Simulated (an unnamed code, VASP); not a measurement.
# AlN in two plane-wave programs, part 2 of 3

One calculation is typed for both programs; each brings its own data sets. How far apart do they land? The cell is taken from a series of runs on this material, whose earlier steps may have relaxed, scaled, displaced or heated it; both programs get it as it stands.

VASP 6.6.1 and the unnamed code.

So far: The structure; the unnamed code: zone-centre phonons, PBE, pair 1.

**3. VASP: zone-centre phonons, PBE, pair 1**

Level of this step: PBE; plane waves and PAW (N, Al) (VASP).

The same cell, functional and mesh now go to VASP, with its own data sets.

Lines of VASP's logs that name or quote its potential files are left out.

File INCAR:

```
SYSTEM = AlN
PREC = Accurate
ENCUT = 600
EDIFF = 1E-08
NELM = 120
ISMEAR = 0
SIGMA = 0.01
LREAL = .FALSE.
ALGO = Normal
GGA = PE
NBANDS = 10
LORBIT = 11
LWAVE = .FALSE.
LCHARG = .FALSE.
ISIF = 2
IBRION = 8
LEPSILON = .TRUE.
LASPH = .TRUE.
GGA_COMPAT = .FALSE.
EFERMI = MIDGAP
KPAR = 2
```

File POSCAR:

```
AlN
1.0
    0.0000000000      2.2252483124      2.1352204783
    2.2252483124      0.0000000000      2.1352204783
    2.2252483124      2.2252483124      0.0000000000
N Al
1 1
Direct
    0.2500000000      0.2500000000      0.2500000000
    0.0000000000      0.0000000000      0.0000000000
```

File KPOINTS:

```
Automatic mesh
0
Gamma
12 12 12
0 0 0
```

PAW data sets: N and Al (PBE family, release 64).

Run with:

```bash
> mpirun -np 2 vasp_std
```

Numbers of over 12 decimals in the logs are rounded to 6 here.

Log:

```text
[banner, memory and clock lines left out]
running    2 mpi-ranks, on    1 nodes
 distrk:  each k-point on    1 cores,    2 groups
 distr:  one band on    1 cores,    1 groups

 POSCAR found type information on POSCAR N Al
 POSCAR found :  2 types and       2 ions
 LDA part: xc-table for (Slater+PW92), standard interpolation
 POSCAR, INCAR and KPOINTS ok, starting setup
 FFT: planning ... GRIDC
 FFT: planning ... GRID_SOFT
 FFT: planning ... GRID
 WAVECAR not read
 entering main loop
       N       E                     dE             d eps       ncg     rms          rms(c)
DAV:   1     0.142604186779E+02    0.14260E+02   -0.42427E+03  3284   0.758E+02
DAV:   2    -0.161116279781E+02   -0.30372E+02   -0.29408E+02  3890   0.158E+02
DAV:   3    -0.171838519956E+02   -0.10722E+01   -0.10708E+01  3918   0.303E+01
DAV:   4    -0.171893326585E+02   -0.54807E-02   -0.54802E-02  3706   0.222E+00
DAV:   5    -0.171893989584E+02   -0.66300E-04   -0.66299E-04  3780   0.238E-01    0.854E+00
DAV:   6    -0.148499677141E+02    0.23394E+01   -0.12373E+01  3934   0.198E+01    0.283E+00
DAV:   7    -0.148453074179E+02    0.46603E-02   -0.14185E-01  3532   0.322E+00    0.199E+00
DAV:   8    -0.148399109134E+02    0.53965E-02   -0.25252E-02  3430   0.179E+00    0.525E-01
DAV:   9    -0.148388993666E+02    0.10115E-02   -0.26200E-03  3740   0.358E-01    0.224E-01
DAV:  10    -0.148389601899E+02   -0.60823E-04   -0.47908E-04  3594   0.152E-01    0.234E-02
DAV:  11    -0.148389634778E+02   -0.32879E-05   -0.21328E-05  3706   0.322E-02    0.138E-02
DAV:  12    -0.148389635512E+02   -0.73463E-07   -0.77539E-07  3620   0.776E-03    0.161E-03
DAV:  13    -0.148389635487E+02    0.24847E-08   -0.18486E-07  3730   0.261E-03    0.945E-04
DAV:  14    -0.148389635570E+02   -0.82376E-08   -0.14575E-08  1980   0.933E-04
   1 F= -.14838964E+02 E0= -.14838964E+02  d E =0.000000E+00
 Linear response reoptimize wavefunctions to high precision
DAV:   1    -0.148389635584E+02   -0.13954E-08   -0.24224E-09  3542   0.372E-04
DAV:   2    -0.148389635584E+02    0.41496E-11   -0.16150E-11  1802   0.403E-05
 Linear response G [H, r] |phi>, progress :
  Direction:   1
       N       E                     dE             d eps       ncg     rms
RMM:   1    -0.332158180673E+02   -0.33216E+02    0.17561E+01  7971   0.522E+01
RMM:   2    -0.301813061575E+02    0.30345E+01   -0.12205E+00  5275   0.104E+01
RMM:   3    -0.301928891839E+02   -0.11583E-01   -0.14378E-02  5362   0.105E+00
RMM:   4    -0.301932922304E+02   -0.40305E-03   -0.17107E-04  5567   0.133E-01
RMM:   5    -0.301933012876E+02   -0.90572E-05   -0.21510E-06  5675   0.203E-02
RMM:   6    -0.301933016940E+02   -0.40640E-06    0.53694E-07  5906   0.326E-03
RMM:   7    -0.301933018172E+02   -0.12327E-06   -0.90114E-07  5875   0.764E-04
RMM:   8    -0.301933017108E+02    0.10645E-06   -0.81026E-07  5463   0.329E-04
RMM:   9    -0.301933015644E+02    0.14643E-06    0.15425E-06  4394   0.270E-04
RMM:  10    -0.301933015833E+02   -0.18927E-07    0.41783E-06  3956   0.269E-04
RMM:  11    -0.301933015285E+02    0.54757E-07    0.10013E-05  3500   0.269E-04
RMM:  12    -0.301933016383E+02   -0.10976E-06    0.46468E-06  2812   0.269E-04
 Linear response G [H, r] |phi>, progress :
  Direction:   2
       N       E                     dE             d eps       ncg     rms
RMM:   1    -0.296028577463E+02   -0.29603E+02    0.42072E+01  7897   0.511E+01
RMM:   2    -0.281074928602E+02    0.14954E+01   -0.11045E+00  5253   0.989E+00
RMM:   3    -0.281210484027E+02   -0.13556E-01   -0.13639E-02  5337   0.100E+00
RMM:   4    -0.281214240580E+02   -0.37566E-03   -0.17004E-04  5556   0.127E-01
RMM:   5    -0.281214316278E+02   -0.75698E-05   -0.28553E-06  5652   0.193E-02
RMM:   6    -0.281214318506E+02   -0.22283E-06    0.12361E-06  5910   0.308E-03
RMM:   7    -0.281214319618E+02   -0.11123E-06    0.23275E-07  5838   0.676E-04
RMM:   8    -0.281214319645E+02   -0.27295E-08    0.67096E-07  5380   0.257E-04
RMM:   9    -0.281214319887E+02   -0.24174E-07    0.47903E-07  4309   0.202E-04
RMM:  10    -0.281214319889E+02   -0.15475E-09    0.27806E-07  3991   0.201E-04
RMM:  11    -0.281214319897E+02   -0.81884E-09   -0.14781E-06  3424   0.201E-04
RMM:  12    -0.281214319896E+02    0.75016E-10    0.33697E-06  2883   0.201E-04
 Linear response G [H, r] |phi>, progress :
  Direction:   3
       N       E                     dE             d eps       ncg     rms
RMM:   1    -0.315196993652E+02   -0.31520E+02    0.29557E+01  7758   0.518E+01
RMM:   2    -0.291555833567E+02    0.23641E+01   -0.11432E+00  5235   0.102E+01
RMM:   3    -0.291696095159E+02   -0.14026E-01   -0.14457E-02  5319   0.102E+00
RMM:   4    -0.291699532434E+02   -0.34373E-03   -0.18930E-04  5583   0.128E-01
RMM:   5    -0.291699592548E+02   -0.60114E-05   -0.12778E-06  5687   0.194E-02
RMM:   6    -0.291699597004E+02   -0.44561E-06   -0.23847E-07  5898   0.313E-03
RMM:   7    -0.291699591663E+02    0.53415E-06    0.16235E-06  5836   0.728E-04
[...]
RMM:   6    -0.242929887432E+00   -0.91808E-09    0.42275E-10  4868   0.136E-04
 change of polarisation eV/A/(eV/A) component  1 :     0.486     0.096     0.122
 dielectric tensor                  component  1 :     5.158     0.821     1.048
 Linear response to external field (no local field effect), progress :
  Direction:   2
[...]
RMM:   5    -0.231539769390E+00   -0.24171E-02   -0.92543E-05 15863   0.790E-02    0.107E-02
RMM:   6    -0.231699578483E+00   -0.15981E-03   -0.13774E-06 16335   0.100E-02    0.468E-03
RMM:   7    -0.231831712851E+00   -0.13213E-03   -0.55298E-07 15966   0.640E-03    0.339E-04
RMM:   8    -0.231831222829E+00    0.49002E-06   -0.21658E-09 16798   0.475E-04    0.117E-04
RMM:   9    -0.231831748218E+00   -0.52539E-06   -0.76032E-10 15115   0.269E-04    0.155E-05
RMM:  10    -0.231831861045E+00   -0.11283E-06    0.18006E-11 11025   0.392E-05    0.491E-06
 change of polarisation eV/A/(eV/A) component  2 :     0.043     0.421     0.005
 dielectric tensor                  component  2 :     0.364     4.599     0.043
 Linear response to external field, progress :
  Direction:   3
       N       E                     dE             d eps       ncg     rms          rms(c)
RMM:   1    -0.215886586864E+00   -0.21589E+00   -0.78947E-01 12446   0.226E+00
RMM:   2    -0.220876723561E+00   -0.49901E-02   -0.20050E-03  9042   0.318E-01    0.690E-01
RMM:   3    -0.217993056656E+00    0.28837E-02   -0.28821E-03  8796   0.368E-01    0.421E-01
RMM:   4    -0.231639529576E+00   -0.13646E-01   -0.46692E-03  9182   0.479E-01    0.633E-02
RMM:   5    -0.234062519737E+00   -0.24230E-02   -0.88689E-05  9224   0.773E-02    0.109E-02
RMM:   6    -0.234215320666E+00   -0.15280E-03   -0.13865E-06  9550   0.991E-03    0.463E-03
RMM:   7    -0.234351513338E+00   -0.13619E-03   -0.57224E-07  9337   0.645E-03    0.337E-04
RMM:   8    -0.234350949465E+00    0.56387E-06   -0.28643E-09  9818   0.453E-04    0.121E-04
RMM:   9    -0.234351449104E+00   -0.49964E-06   -0.54319E-10  8739   0.273E-04    0.959E-06
 change of polarisation eV/A/(eV/A) component  3 :     0.098     0.022     0.425
 dielectric tensor                  component  3 :     0.837     0.188     4.639
 Linear response DOF=           4
 Linear response progress:
  Degree of freedom:   1/  4
       N       E                     dE             d eps       ncg     rms          rms(c)
RMM:   1    -0.233834516186E+00   -0.23383E+00    0.22841E-01 19047   0.331E+00
RMM:   2    -0.235166523080E+00   -0.13320E-02   -0.22924E-03 14609   0.459E-01    0.175E-01
RMM:   3    -0.236174227385E+00   -0.10077E-02   -0.66359E-04 14072   0.185E-01    0.869E-02
RMM:   4    -0.238121488747E+00   -0.19473E-02   -0.57346E-04 14030   0.169E-01    0.233E-02
RMM:   5    -0.238158286033E+00   -0.36797E-04   -0.18599E-05 15811   0.400E-02    0.263E-03
RMM:   6    -0.238175960887E+00   -0.17675E-04   -0.21522E-07 16295   0.373E-03    0.110E-03
RMM:   7    -0.238170967723E+00    0.49932E-05   -0.30980E-08 16070   0.155E-03    0.892E-05
RMM:   9    -0.238170009488E+00   -0.88960E-08   -0.86359E-10 16589   0.898E-05    0.437E-06
 first order change of Fermi-energy   0.60930E-04
 force on displaced ion       1 direction 1 : -14.275   0.000   0.000
 Born effective charge ion    1 direction 1 :  -2.548   0.000   0.000
 Linear response progress:
  Degree of freedom:   2/  4
       N       E                     dE             d eps       ncg     rms          rms(c)
RMM:   1    -0.233907952179E+00   -0.23391E+00    0.21567E-01 11032   0.329E+00
RMM:   2    -0.235063314223E+00   -0.11554E-02   -0.22952E-03  8617   0.453E-01    0.172E-01
RMM:   3    -0.236098703037E+00   -0.10354E-02   -0.63130E-04  8294   0.181E-01    0.855E-02
RMM:   4    -0.238034266005E+00   -0.19356E-02   -0.54182E-04  8143   0.165E-01    0.234E-02
RMM:   5    -0.238082246809E+00   -0.47981E-04   -0.17399E-05  9259   0.391E-02    0.265E-03
RMM:   6    -0.238099036743E+00   -0.16790E-04   -0.19849E-07  9421   0.366E-03    0.108E-03
RMM:   7    -0.238094121434E+00    0.49153E-05   -0.29094E-08  9371   0.154E-03    0.894E-05
RMM:   8    -0.238093022382E+00    0.10991E-05   -0.23413E-09  9688   0.187E-04    0.511E-05
RMM:   9    -0.238093012370E+00    0.10012E-07   -0.23270E-09  9724   0.876E-05    0.441E-06
RMM:  10    -0.238093037356E+00   -0.24986E-07   -0.22788E-09 10307   0.254E-05    0.235E-06
RMM:  11    -0.238093046434E+00   -0.90773E-08   -0.63199E-09  8945   0.228E-05    0.167E-07
 first order change of Fermi-energy   0.80511E-03
 force on displaced ion       1 direction 3 :   0.000   0.000 -13.437
 Born effective charge ion    1 direction 3 :   0.000   0.000  -2.524
 Linear response progress:
  Degree of freedom:   3/  4
       N       E                     dE             d eps       ncg     rms          rms(c)
RMM:   1    -0.599779238236E-02   -0.59978E-02   -0.36886E-03 23159   0.721E-01
RMM:   2    -0.536907372460E-02    0.62872E-03   -0.31752E-04 14753   0.160E-01    0.843E-02
RMM:   3    -0.528123503830E-02    0.87839E-04   -0.60405E-05 15355   0.541E-02    0.468E-02
RMM:   4    -0.529748167140E-02   -0.16247E-04   -0.52142E-05 15162   0.535E-02    0.832E-03
RMM:   5    -0.529645855032E-02    0.10231E-05   -0.21020E-06 15527   0.127E-02    0.959E-04
RMM:   6    -0.529489797504E-02    0.15606E-05   -0.67814E-08 16012   0.161E-03    0.450E-04
RMM:   7    -0.529332566021E-02    0.15723E-05   -0.18255E-08 15783   0.793E-04    0.504E-05
RMM:   8    -0.529333103273E-02   -0.53725E-08   -0.20211E-09 16293   0.811E-05    0.264E-05
 first order change of Fermi-energy   0.21662E-05
 force on displaced ion       2 direction 1 : -14.280   0.000  -0.000
 Born effective charge ion    2 direction 1 :   2.548   0.000   0.000
 Linear response progress:
  Degree of freedom:   4/  4
       N       E                     dE             d eps       ncg     rms          rms(c)
RMM:   1    -0.575612765051E-02   -0.57561E-02   -0.51121E-03 13125   0.687E-01
RMM:   2    -0.516783063771E-02    0.58830E-03   -0.29350E-04  8638   0.154E-01    0.815E-02
RMM:   3    -0.507981281812E-02    0.88018E-04   -0.48597E-05  8924   0.519E-02    0.455E-02
RMM:   4    -0.508501405910E-02   -0.52012E-05   -0.45982E-05  8828   0.521E-02    0.805E-03
RMM:   5    -0.508168121108E-02    0.33328E-05   -0.19094E-06  9057   0.126E-02    0.960E-04
RMM:   6    -0.507978353110E-02    0.18977E-05   -0.35374E-08  9285   0.162E-03    0.466E-04
RMM:   7    -0.507814205621E-02    0.16415E-05   -0.11698E-08  9180   0.820E-04    0.554E-05
RMM:   8    -0.507814032385E-02    0.17324E-08   -0.12129E-10  9466   0.841E-05    0.309E-05
 first order change of Fermi-energy   0.13672E-03
 force on displaced ion       2 direction 3 :  -0.000  -0.000 -13.441
 Born effective charge ion    2 direction 3 :   0.000   0.000   2.524
 Born effective charges drift removed
 Linear response finished
```

OUTCAR, selected parts (step 3):

```text
ion  position               nearest neighbor table
   1  0.250  0.250  0.250-   2 1.90   2 1.90   2 1.90   2 1.90
   2  0.000  0.000  0.000-   1 1.90   1 1.90   1 1.90   1 1.90

  LATTYP: Found a body centered tetragonal cell.
 ALAT       =     3.1469763430
 C/A-ratio  =     1.3569981122

 Subroutine GETGRP returns: Found  8 space group operations
 (whereof  8 operations were pure point group operations)

The static configuration has the point symmetry D_2d.

 Found    163 irreducible k-points:

   k-points           NKPTS =    163   k-points in BZ     NKDIM =    163   number of bands    NBANDS=     10

   dimension x,y,z NGX =    28 NGY =   28 NGZ =   28
   dimension x,y,z NGXF=    56 NGYF=   56 NGZF=   56

   ENCUT  =  600.0 eV  44.10 Ry    6.64 a.u.   6.16  6.16  6.29*2*pi/ulx,y,z

   NELECT =       8.0000    total number of electrons

 k-points in reciprocal lattice and weights: Automatic mesh
   0.00000000  0.00000000  0.00000000       0.001
   0.08333333  0.00000000  0.00000000       0.005
   0.16666667  0.00000000  0.00000000       0.005
   0.25000000  0.00000000  0.00000000       0.005
   0.33333333  0.00000000  0.00000000       0.005
   0.41666667  0.00000000  0.00000000       0.005
   0.50000000  0.00000000  0.00000000       0.002
   0.08333333  0.08333333  0.00000000       0.001
   0.16666667  0.08333333  0.00000000       0.005
[...]
-0.33333333  0.16666667  0.50000000       0.002
  -0.25000000  0.25000000  0.50000000       0.001

 average (electrostatic) potential at core
       1 -60.0925       2 -71.8285

  Total       -0.0411810     -0.0411810      0.5905933      0.0000000      0.0000000      0.0000000
  in kB       -3.1201691     -3.1201691     44.7475651      0.0000000      0.0000000      0.0000000
  external PRESSURE =      12.8357423 kB  Pullay stress =       0.0000000 kB

  energy-cutoff  :      600.00
  volume of cell :       21.15
      direct lattice vectors                 reciprocal lattice vectors
     0.000000000  2.225248312  2.135220478    -0.224694025  0.224694025  0.234167855
     2.225248312  0.000000000  2.135220478     0.224694025 -0.224694025  0.234167855
     2.225248312  2.225248312  0.000000000     0.224694025  0.224694025 -0.234167855

 POSITION                                       TOTAL-FORCE (eV/Angst)
 -----------------------------------------------------------------------------------
      1.11262      1.11262      1.06761         0.000000      0.000000      0.000000
      0.00000      0.00000      0.00000        -0.000000     -0.000000     -0.000000
 -----------------------------------------------------------------------------------
    total drift:                                0.000000      0.000000     -0.000000

 MACROSCOPIC STATIC DIELECTRIC TENSOR (including local field effects in DFT)
 ------------------------------------------------------
           4.598528     0.000000    -0.000000
          -0.000000     4.598528    -0.000000
           0.000000     0.000000     4.638970
 ------------------------------------------------------

 PIEZOELECTRIC TENSOR (including local field effects)  for field in x, y, z        (C/m^2)
          XX          YY          ZZ          XY          YZ          ZX
  --------------------------------------------------------------------------------
  x     0.00000    -0.00000     0.00000     0.00000    -0.62482     0.00000
  y    -0.00000     0.00000    -0.00000     0.00000     0.00000    -0.62482
  z     0.00000     0.00000     0.00000    -0.62491     0.00000     0.00000

 BORN EFFECTIVE CHARGES (including local field effects) (in |e|, cummulative output)
 ---------------------------------------------------------------------------------
 ion    1
    1    -2.54783     0.00000     0.00000
    2     0.00000    -2.54783     0.00000
    3     0.00000     0.00000    -2.52398
 ion    2
    1     2.54783     0.00000     0.00000
    2     0.00000     2.54783     0.00000
    3     0.00000     0.00000     2.52398

 Eigenvectors and eigenvalues of the dynamical matrix
 ----------------------------------------------------

   1 f  =   19.455920 THz   122.245150 2PiTHz  648.979629 cm-1    80.463183 meV
             X         Y         Z           dx          dy          dz
      1.112624  1.112624  1.067610     0.000000    0.811348    0.000000
      0.000000  0.000000  0.000000     0.000000   -0.584563    0.000000

   2 f  =   19.455920 THz   122.245150 2PiTHz  648.979629 cm-1    80.463183 meV
             X         Y         Z           dx          dy          dz
      1.112624  1.112624  1.067610     0.811348    0.000000    0.000000
      0.000000  0.000000  0.000000    -0.584563    0.000000    0.000000

   3 f  =   18.876102 THz   118.602046 2PiTHz  629.638987 cm-1    78.065250 meV
             X         Y         Z           dx          dy          dz
      1.112624  1.112624  1.067610     0.000000    0.000000    0.811359
      0.000000  0.000000  0.000000     0.000000    0.000000   -0.584548

   4 f/i=    0.001163 THz     0.007307 2PiTHz    0.038793 cm-1     0.004810 meV
             X         Y         Z           dx          dy          dz
      1.112624  1.112624  1.067610     0.000000    0.000000   -0.584548
      0.000000  0.000000  0.000000     0.000000    0.000000   -0.811359

   5 f/i=    0.001567 THz     0.009846 2PiTHz    0.052271 cm-1     0.006481 meV
             X         Y         Z           dx          dy          dz
      1.112624  1.112624  1.067610     0.000000   -0.584563    0.000000
      0.000000  0.000000  0.000000     0.000000   -0.811348    0.000000

   6 f/i=    0.001567 THz     0.009846 2PiTHz    0.052271 cm-1     0.006481 meV
             X         Y         Z           dx          dy          dz
      1.112624  1.112624  1.067610    -0.584563    0.000000    0.000000
      0.000000  0.000000  0.000000    -0.811348    0.000000    0.000000

 MACROSCOPIC STATIC DIELECTRIC TENSOR IONIC CONTRIBUTION
 ------------------------------------------------------
           3.890696    -0.000000    -0.000000
          -0.000000     3.890696     0.000000
          -0.000000     0.000000     4.056417
 ------------------------------------------------------

 ELASTIC MODULI CONTR FROM IONIC RELAXATION (kBar)
 Direction    XX          YY          ZZ          XY          YZ          ZX
 --------------------------------------------------------------------------------
 XX           0.0000      0.0000      0.0000      0.0000      0.0000      0.0000
 YY           0.0000      0.0000      0.0000      0.0000      0.0000      0.0000
 ZZ           0.0000      0.0000      0.0000      0.0000      0.0000      0.0000
 XY           0.0000      0.0000      0.0000   -389.5984      0.0000     -0.0000
 YZ           0.0000      0.0000      0.0000      0.0000   -351.2700      0.0000
 ZX           0.0000      0.0000      0.0000     -0.0000      0.0000   -345.6171
 --------------------------------------------------------------------------------

 PIEZOELECTRIC TENSOR IONIC CONTR  for field in x, y, z        (C/m^2)
          XX          YY          ZZ          XY          YZ          ZX
  --------------------------------------------------------------------------------
  x     0.00000     0.00000     0.00000    -0.00000     1.10004    -0.00000
  y     0.00000     0.00000     0.00000     0.00000    -0.00000     1.09115
  z     0.00000     0.00000     0.00000     1.18291    -0.00000     0.00000
```

**4. Side by side**

Known differences besides the potentials themselves: fixed occupations in the unnamed code, narrow Gaussian smearing in VASP; the cutoff is 420 eV in the unnamed code and 600 eV in VASP. Total energies have different zeros and are not compared.

The two programs side by side:

| quantity | unnamed code | VASP | difference |
| --- | --- | --- | --- |
| ε∞ xx | 4.60 | 4.60 | +0.08 % |
| ε∞ yy | 4.60 | 4.60 | +0.08 % |
| ε∞ zz | 4.64 | 4.64 | +0.06 % |
| Born charge of N1 (mean of the diagonal) (e) | -2.55 | -2.54 | -0.01 |
| Born charge of Al2 (mean of the diagonal) (e) | 2.55 | 2.54 | +0.01 |
| optical mode 1 (cm⁻¹) | 628.8 | 629.6 | -0.13 % |
| optical mode 2 to 3 (cm⁻¹) | 648.2 | 649.0 | -0.12 % |

Modes are paired by rising frequency, not by their patterns, so a pair may set unlike modes beside each other; they are those without the splitting of longitudinal modes.

(Continued in part 3 of 3.)

[Lines on the potential files, build, host, timing and source positions are cut from VASP's logs without a mark.]

[Logs are printed without paths, hosts, clocks, repeated set-up lines and the standing remarks that a program may print on its own settings, such as how far it seeks lower states.]

[Hosts, paths, dates, database ids (printed as entryN), source tags and the programs' standing remarks are cut or masked in the printed files.]

[VASP runs that did not converge can be left out without a line of their own.]
